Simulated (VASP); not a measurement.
# Hf7TaO16 (a cell with a defect) in VASP: single point with PBE

Aim: the single point of Hf7TaO16 (a cell with a defect) with PBE.

All numbers are computed with VASP 6.6.1; they aren't measurements. Logs are shortened: lines on timing, memory, paths and dates and some standing lists are left out, and cuts for length are marked.

## 1. The cell of the first run

The cell holds a defect, 24 atoms: a = 7.192 Å, b = 7.352 Å, c = 7.330 Å, α = 58.66°, β = 60.82°, γ = 60.52°.

## 2. Single point, PBE

Input file INCAR:

```
SYSTEM = Hf7TaO16
  ALGO = Normal
  EDIFF = 1E-6
  ENCUT = 520
  GGA = PE
  GGA_COMPAT = .False.
  ISIF = 2
  ISMEAR = 0
  LASPH = .True.
  LCHARG = .False.
  LREAL = .False.
  LWAVE = .False.
  NBANDS = 106
  NELECT = 178.0
  NELM = 120
  PREC = Accurate
  SIGMA = 0.01
```

Input file KPOINTS:

```
Automatic mesh
0
Gamma
  1 1 1
  0.25 0.25 0.25
```

Input file POSCAR:

```
Hf7TaO16
1.0
    0.0000000000      5.0697034780      5.1017273329
    5.2943205230      0.0000000000      5.1017273329
    5.2943205230      5.0697034780      0.0000000000
Hf Ta O
7 1 16
Direct
    0.2427049285      0.0076418247      0.0250952972
    0.2680440781      0.4808036521      0.9887543107
    0.7720346922      0.9338708659      0.4850071369
    0.2083170266      0.0292858755      0.5123120553
    0.7221890747      0.5110188155      0.0239594293
    0.2523878616      0.4881432737      0.4749922567
    0.7486773534      1.0012730950      0.9677277729
    0.7434057613      0.5185047000      0.5256726300
    0.0470623118      0.3332685611      0.0418415360
    0.5204300779      0.8159936351      0.5603987330
    0.4056461654      0.4758929596      0.6537201787
    0.9102281662      1.0096123779      0.1238023666
    0.1009901836      0.3886207461      0.3495357312
    0.6134584923      0.8820991278      0.8510886531
    0.3396789541      0.6512242573      0.1170289915
    0.8499899491      0.1636710955      0.6232436519
    0.1214566517      0.8585277580      0.4069678035
    0.6172673614      0.3716635847      0.8985548044
    0.4010078066      0.0827218981      0.1556079923
    0.9037166787      0.5552883369      0.6825189644
    0.2314078773      0.1539808692      0.7040506300
    0.7152221845      0.6531256718      0.2199185269
    0.0752643050      0.7900343747      0.8419568289
    0.5792701524      0.2773946232      0.3388904515
```

Potentials or basis: VASP PAW PBE potentials, release 64 (Hf_pv, Ta_pv, O).

Command:

```console
cat potpaw_PBE.64/Hf_pv/POTCAR potpaw_PBE.64/Ta_pv/POTCAR potpaw_PBE.64/O/POTCAR > POTCAR
mpirun -np 1 vasp_std > vasp.out
```

OUTCAR:

```text
SYSTEM = Hf7TaO16
   EDIFF = 1E-6
   ENCUT = 520
   GGA = PE
   ISIF = 2
   ISMEAR = 0
   LASPH = .True.
   LREAL = .False.
   NELECT = 178.0
   NELM = 120
   PREC = Accurate

 ion  position               nearest neighbor table
   1  0.243  0.008  0.025-  21 2.04  12 2.13   9 2.13  15 2.15  19 2.18  14 2.25  17 2.27   7 3.43
                             2 3.44   3 3.45   6 3.51   4 3.54   5 3.58   6 3.73   5 3.75   7 3.80
   2  0.268  0.481  0.989-  23 2.01  18 2.08   9 2.12  11 2.17  13 2.18  15 2.25  19 2.37   1 3.44
                             8 3.45   5 3.52   7 3.53   4 3.53   6 3.54   5 3.71   4 3.71   6 3.79
   3  0.772  0.934  0.485-  10 2.10  17 2.12  24 2.15  12 2.18  14 2.24  20 2.30  16 2.73   8 3.01
                             6 3.40   1 3.45   5 3.51   7 3.64   4 3.65   4 3.68   7 3.74   5 3.78
   4  0.208  0.029  0.512-  10 2.09  21 2.14  16 2.14  13 2.15  17 2.19  23 2.20  19 2.20   7 3.36
                             6 3.40   8 3.51   2 3.53   1 3.54   3 3.65   3 3.68   2 3.71   1 3.80
   5  0.722  0.511  0.024-   9 2.07  20 2.11  22 2.14  24 2.15  18 2.21  14 2.22  15 2.28   6 3.39
                             7 3.50   3 3.51   2 3.52   8 3.55   1 3.58   2 3.71   1 3.75   3 3.78
   6  0.252  0.488  0.475-  11 2.03  15 2.14  24 2.16  20 2.17  21 2.17  13 2.24  17 2.25   5 3.39
                             3 3.40   8 3.40   4 3.40   1 3.51   2 3.54   1 3.73   2 3.79
   7  0.749  0.001  0.968-  12 2.03  16 2.06  19 2.13  23 2.14  14 2.21  18 2.25  22 2.30   4 3.36
                             1 3.43   8 3.48   5 3.50   2 3.53   3 3.64   3 3.74   1 3.80   2 3.81
   8  0.743  0.519  0.526-  22 2.00  10 2.04  16 2.13  20 2.16  13 2.20  18 2.22  11 2.26   3 3.01
                             6 3.40   2 3.45   7 3.48   4 3.51   5 3.55
   9  0.047  0.333  0.042-   5 2.07   2 2.12   1 2.13
  10  0.520  0.816  0.560-   8 2.04   4 2.09   3 2.10
  11  0.406  0.476  0.654-   6 2.03   2 2.17   8 2.26
  12  0.910  0.010  0.124-   7 2.03   1 2.13   3 2.18
  13  0.101  0.389  0.350-   4 2.15   2 2.18   8 2.20   6 2.24
  14  0.613  0.882  0.851-   7 2.21   5 2.22   3 2.24   1 2.25
  15  0.340  0.651  0.117-   6 2.14   1 2.15   2 2.25   5 2.28
  16  0.850  0.164  0.623-   7 2.06   8 2.13   4 2.14   3 2.73
  17  0.121  0.859  0.407-   3 2.12   4 2.19   6 2.25   1 2.27
  18  0.617  0.372  0.899-   2 2.08   5 2.21   8 2.22   7 2.25
  19  0.401  0.083  0.156-   7 2.13   1 2.18   4 2.20   2 2.37
  20  0.904  0.555  0.683-   5 2.11   8 2.16   6 2.17   3 2.30
  21  0.231  0.154  0.704-   1 2.04   4 2.14   6 2.17
  22  0.715  0.653  0.220-   8 2.00   5 2.14   7 2.30
  23  0.075  0.790  0.842-   2 2.01   7 2.14   4 2.20
  24  0.579  0.277  0.339-   3 2.15   5 2.15   6 2.16

  LATTYP: Found a face centered orthorhombic cell.
 ALAT       =    10.1394069560
 B/A-ratio  =     1.0063167116
 C/A-ratio  =     1.0443057559

  Lattice vectors:

 A1 = (  -5.2943205230,   0.0000000000,  -5.1017273329)
 A2 = (  -5.2943205230,   5.0697034780,   0.0000000000)
 A3 = (   0.0000000000,   5.0697034780,  -5.1017273329)

Analysis of symmetry for initial positions (statically):
=====================================================================
 Subroutine PRICEL returns:
 Original cell was already a primitive cell.

 Routine SETGRP: Setting up the symmetry group for a
 face centered orthorhombic supercell.

 Subroutine GETGRP returns: Found  1 space group operations
 (whereof  1 operations were pure point group operations)
 out of a pool of  8 trial point group operations.

The static configuration has the point symmetry C_1 .

Analysis of symmetry for dynamics (positions and initial velocities):
=====================================================================
 Subroutine PRICEL returns:
 Original cell was already a primitive cell.

 Routine SETGRP: Setting up the symmetry group for a
 face centered orthorhombic supercell.

 Subroutine GETGRP returns: Found  1 space group operations
 (whereof  1 operations were pure point group operations)
 out of a pool of  8 trial point group operations.

The dynamic configuration has the point symmetry C_1 .

 Subroutine INISYM returns: Found  1 space group operations
 (whereof  1 operations are pure point group operations),
 and found     1 'primitive' translations

----------------------------------------------------------------------------------------

                                     Primitive cell

  volume of cell :     273.8672

  direct lattice vectors                    reciprocal lattice vectors
     0.000000000  5.069703478  5.101727333    -0.094440825  0.098625098  0.098006022
     5.294320523  0.000000000  5.101727333     0.094440825 -0.098625098  0.098006022
[... 59 lines left out ...]

 KPOINTS: Automatic mesh

Automatic generation of k-mesh.
 Grid dimensions read from file:
 generate k-points for:    1    1    1

 Generating k-lattice:

  Cartesian coordinates                     Fractional coordinates (reciprocal lattice)
    -0.094440825  0.098625098  0.098006022     1.000000000  0.000000000  0.000000000
     0.094440825 -0.098625098  0.098006022     0.000000000  1.000000000  0.000000000
     0.094440825  0.098625098 -0.098006022     0.000000000  0.000000000  1.000000000

  Length of vectors
     0.168080813  0.168080813  0.168080813

  Shift w.r.t. Gamma in fractional coordinates (k-lattice)
     0.250000000  0.250000000  0.250000000

 Subroutine IBZKPT returns following result:
 ===========================================

 Found      4 irreducible k-points:

 Following reciprocal coordinates:
            Coordinates               Weight
  0.250000  0.250000  0.250000      2.000000
  0.000000 -0.250000  0.000000      2.000000
  0.000000  0.000000 -0.250000      2.000000
 -0.250000  0.000000  0.000000      2.000000
   k-points           NKPTS =      4   k-points in BZ     NKDIM =      4   number of bands    NBANDS=    106
   number of dos      NEDOS =    301   number of ions     NIONS =     24
   total plane-waves  NPLWV = 169344
   dimension x,y,z NGX =    54 NGY =   56 NGZ =   56
   dimension x,y,z NGXF=   108 NGYF=  112 NGZF=  112
   ions per type =               7   1  16
   NGX,Y,Z   is equivalent  to a cutoff of  12.48, 12.66, 12.70 a.u.
   NGXF,Y,Z  is equivalent  to a cutoff of  24.96, 25.32, 25.40 a.u.
 SYSTEM =  Hf7TaO16
   PREC   = accura    normal or accurate (medium, high low for compatibility)
   ISTART =      0    job   : 0-new  1-cont  2-samecut
   ICHARG =      2    charge: 1-file 2-atom 10-const
   ISPIN  =      1    spin polarized calculation?
   LNONCOLLINEAR =      F non collinear calculations
   LSORBIT =      F    spin-orbit coupling
   LASPH  =      T    aspherical Exc in radial PAW
   ENCUT  =  520.0 eV  38.22 Ry    6.18 a.u.  13.37 13.67 13.63*2*pi/ulx,y,z
   NELM   =    120;   NELMIN=  2; NELMDL= -5     # of ELM steps
   EDIFF  = 0.1E-05   stopping-criterion for ELM
   LREAL  =      F    real-space projection
   EDIFFG = 0.1E-04   stopping-criterion for IOM
   NSW    =      0    number of steps for IOM
   IBRION =     -1    ionic relax: 0-MD 1-quasi-New 2-CG
   NFREE  =      0    steps in history (QN), initial steepest desc. (CG)
   ISIF   =      2    stress and relaxation
   ISYM   =      2    0-nonsym 1-usesym 2-fastsym
   POTIM  = 0.5000    time-step for ionic-motion
   TEBEG  =    0.0;   TEEND  =   0.0 temperature during run
   PSTRESS=    0.0 pullay stress
   NELECT =     178.0000    total number of electrons
   NUPDOWN=      -1.0000    fix difference up-down
   EMIN   =  10.00;   EMAX   =-10.00  energy-range for DOS
   EFERMI =   0.00;   METHOD = LEGACY
   ISMEAR =     0;   SIGMA  =   0.01  broadening in eV -4-tet -1-fermi 0-gaus
   EFERMI_NEDOS =   21; number of points for ismear=-14 and -15
   IALGO  =     38    algorithm
   IMIX   =      4    mixing-type and parameters
     AMIX     =   0.40;   BMIX     =  1.00
     AMIX_MAG =   1.60;   BMIX_MAG =  1.00
  volume/ion in A,a.u.               =      11.41        77.01
  Fermi-wavevector in a.u.,A,eV,Ry     =   1.418082  2.679787 27.360743  2.010958
  Thomas-Fermi vector in A             =   2.539245
   LORBIT       =      0    0 simple, 1 ext, 2 COOP (PROOUT), +10 PAW based schemes
   GGA     = PE    functional components
   LHFCALC =     F    Hartree Fock is set to
   AEXX    =    0.0000 exact exchange contribution
   IVDW    =     0    specifies the selected vdW correction
   LEPSILON=     F    determine dielectric tensor
   LRPA    =     F    only Hartree local field effects (RPA)
 non-spin polarized calculation
 Gauss-broadening in eV      SIGMA  =   0.01
  energy-cutoff  :      520.00
  volume of cell :      273.87
 maximum number of plane-waves:      7389
 NGX is ok and might be reduce to    54
   NGX = 27   NGY = 27   NGZ = 27

 number of electron     178.0000010 magnetization

 Free energy of the ion-electron system (eV)
  ---------------------------------------------------
  ext. energy  EPLUGINS =         0.00000000
  ---------------------------------------------------
  free energy    TOTEN  =      -233.85023005 eV

  energy without entropy =     -233.85023005  energy(sigma->0) =     -233.85023005

 E-fermi :   6.8741     XC(G=0): -11.6488

 val. band max:        6.8070916450   @ k =   0.0000   0.0000  -0.2500
 cond. band min:       7.3877922767   @ k =  -0.2500   0.0000   0.0000
 fundamental gap:      0.5807006317
 Fermi energy:         6.8740578580

 k-point     1 :       0.2500    0.2500    0.2500
  band No.  band energies     occupation
      1     -30.3080      2.00000
      2     -30.0698      2.00000
      3     -29.6738      2.00000
      4     -26.4380      2.00000
      5     -26.3965      2.00000
      6     -26.3577      2.00000
[... 405 lines left out ...]
    100       8.9119      0.00000
    101       8.9821      0.00000
 [bands above 101 left out]

------------------------ aborting loop because EDIFF is reached ----------------------------------------

  FORCE on cell =-STRESS in cart. coord.  units (eV):
  Direction    XX          YY          ZZ          XY          YZ          ZX
  --------------------------------------------------------------------------------------
  -------------------------------------------------------------------------------------
  Total        3.4241784      4.4294398      4.3996146      1.1079670      1.1130400     -1.6241423
  in kB       20.0321212     25.9130992     25.7386161      6.4818260      6.5115044     -9.5015540
  external PRESSURE =      23.8946122 kB  Pullay stress =       0.0000000 kB

 VOLUME and BASIS-vectors are now :
 -----------------------------------------------------------------------------
  energy-cutoff  :      520.00
  volume of cell :      273.87
      direct lattice vectors                 reciprocal lattice vectors
     0.000000000  5.069703478  5.101727333    -0.094440825  0.098625098  0.098006022
     5.294320523  0.000000000  5.101727333     0.094440825 -0.098625098  0.098006022
     5.294320523  5.069703478  0.000000000     0.094440825  0.098625098 -0.098006022

 POSITION                                       TOTAL-FORCE (eV/Angst)
 -----------------------------------------------------------------------------------
      0.17332      1.35767      1.27720         0.052197     -0.008799      0.065059
      7.78031      6.37160      3.82042        -0.109017     -0.047653     -0.109699
      7.51199      6.37283      8.70307        -0.231406     -0.129496     -0.129168
      2.86739      3.65338      1.21219        -0.111865      0.009908     -0.094992
      2.83235      3.78275      6.29149        -0.076078      0.081574      0.047855
      5.09915      3.68760      3.77799        -0.087237      0.007906     -0.024102
[... 16 lines left out ...]
      8.64028      4.65004      4.41452         0.029701      0.064462      0.113248
      3.26281      4.65480      4.37047         0.051370      0.105455      0.074762
 -----------------------------------------------------------------------------------
    total drift:                                0.000431     -0.000485      0.000169

  FREE ENERGIE OF THE ION-ELECTRON SYSTEM (eV)
  ---------------------------------------------------
  free  energy   TOTEN  =      -233.8502300541 eV

  energy  without entropy=     -233.8502300541  energy(sigma->0) =     -233.85023005
```

Run time: 3.7 min. Hardware: 1 thread of Intel Xeon 8481C, shared host; peak memory 0.47 GiB.

Results:

```yaml
Free_energy: -233.8502 eV
Largest_force: 0.346 eV/Å
```

Forces on the atoms (eV/Å):
```
Hf   0.052 -0.009  0.065
Hf  -0.109 -0.048 -0.110
Hf  -0.231 -0.129 -0.129
Hf  -0.112  0.010 -0.095
Hf  -0.076  0.082  0.048
Hf  -0.087  0.008 -0.024
Hf   0.026  0.058 -0.052
Ta   0.192  0.092  0.203
O    0.042 -0.014  0.090
O    0.219 -0.005  0.146
O    0.014  0.012 -0.175
O   -0.013  0.106  0.108
O   -0.167  0.256  0.163
O   -0.085  0.042 -0.097
O    0.123 -0.065  0.069
O    0.004 -0.009 -0.032
O   -0.056 -0.044 -0.184
O    0.202  0.065 -0.154
O    0.058 -0.134  0.047
O    0.148 -0.212  0.061
O    0.001 -0.046 -0.101
O   -0.225 -0.183 -0.036
O    0.030  0.064  0.113
O    0.051  0.105  0.075
```

Caveat: the cell carries a net charge on a neutralising background, which shifts energy and pressure; the cell is charged against a uniform background, so pressure and absolute levels hang on convention; spin-orbit coupling is left out, which moves the levels of the heavy elements.
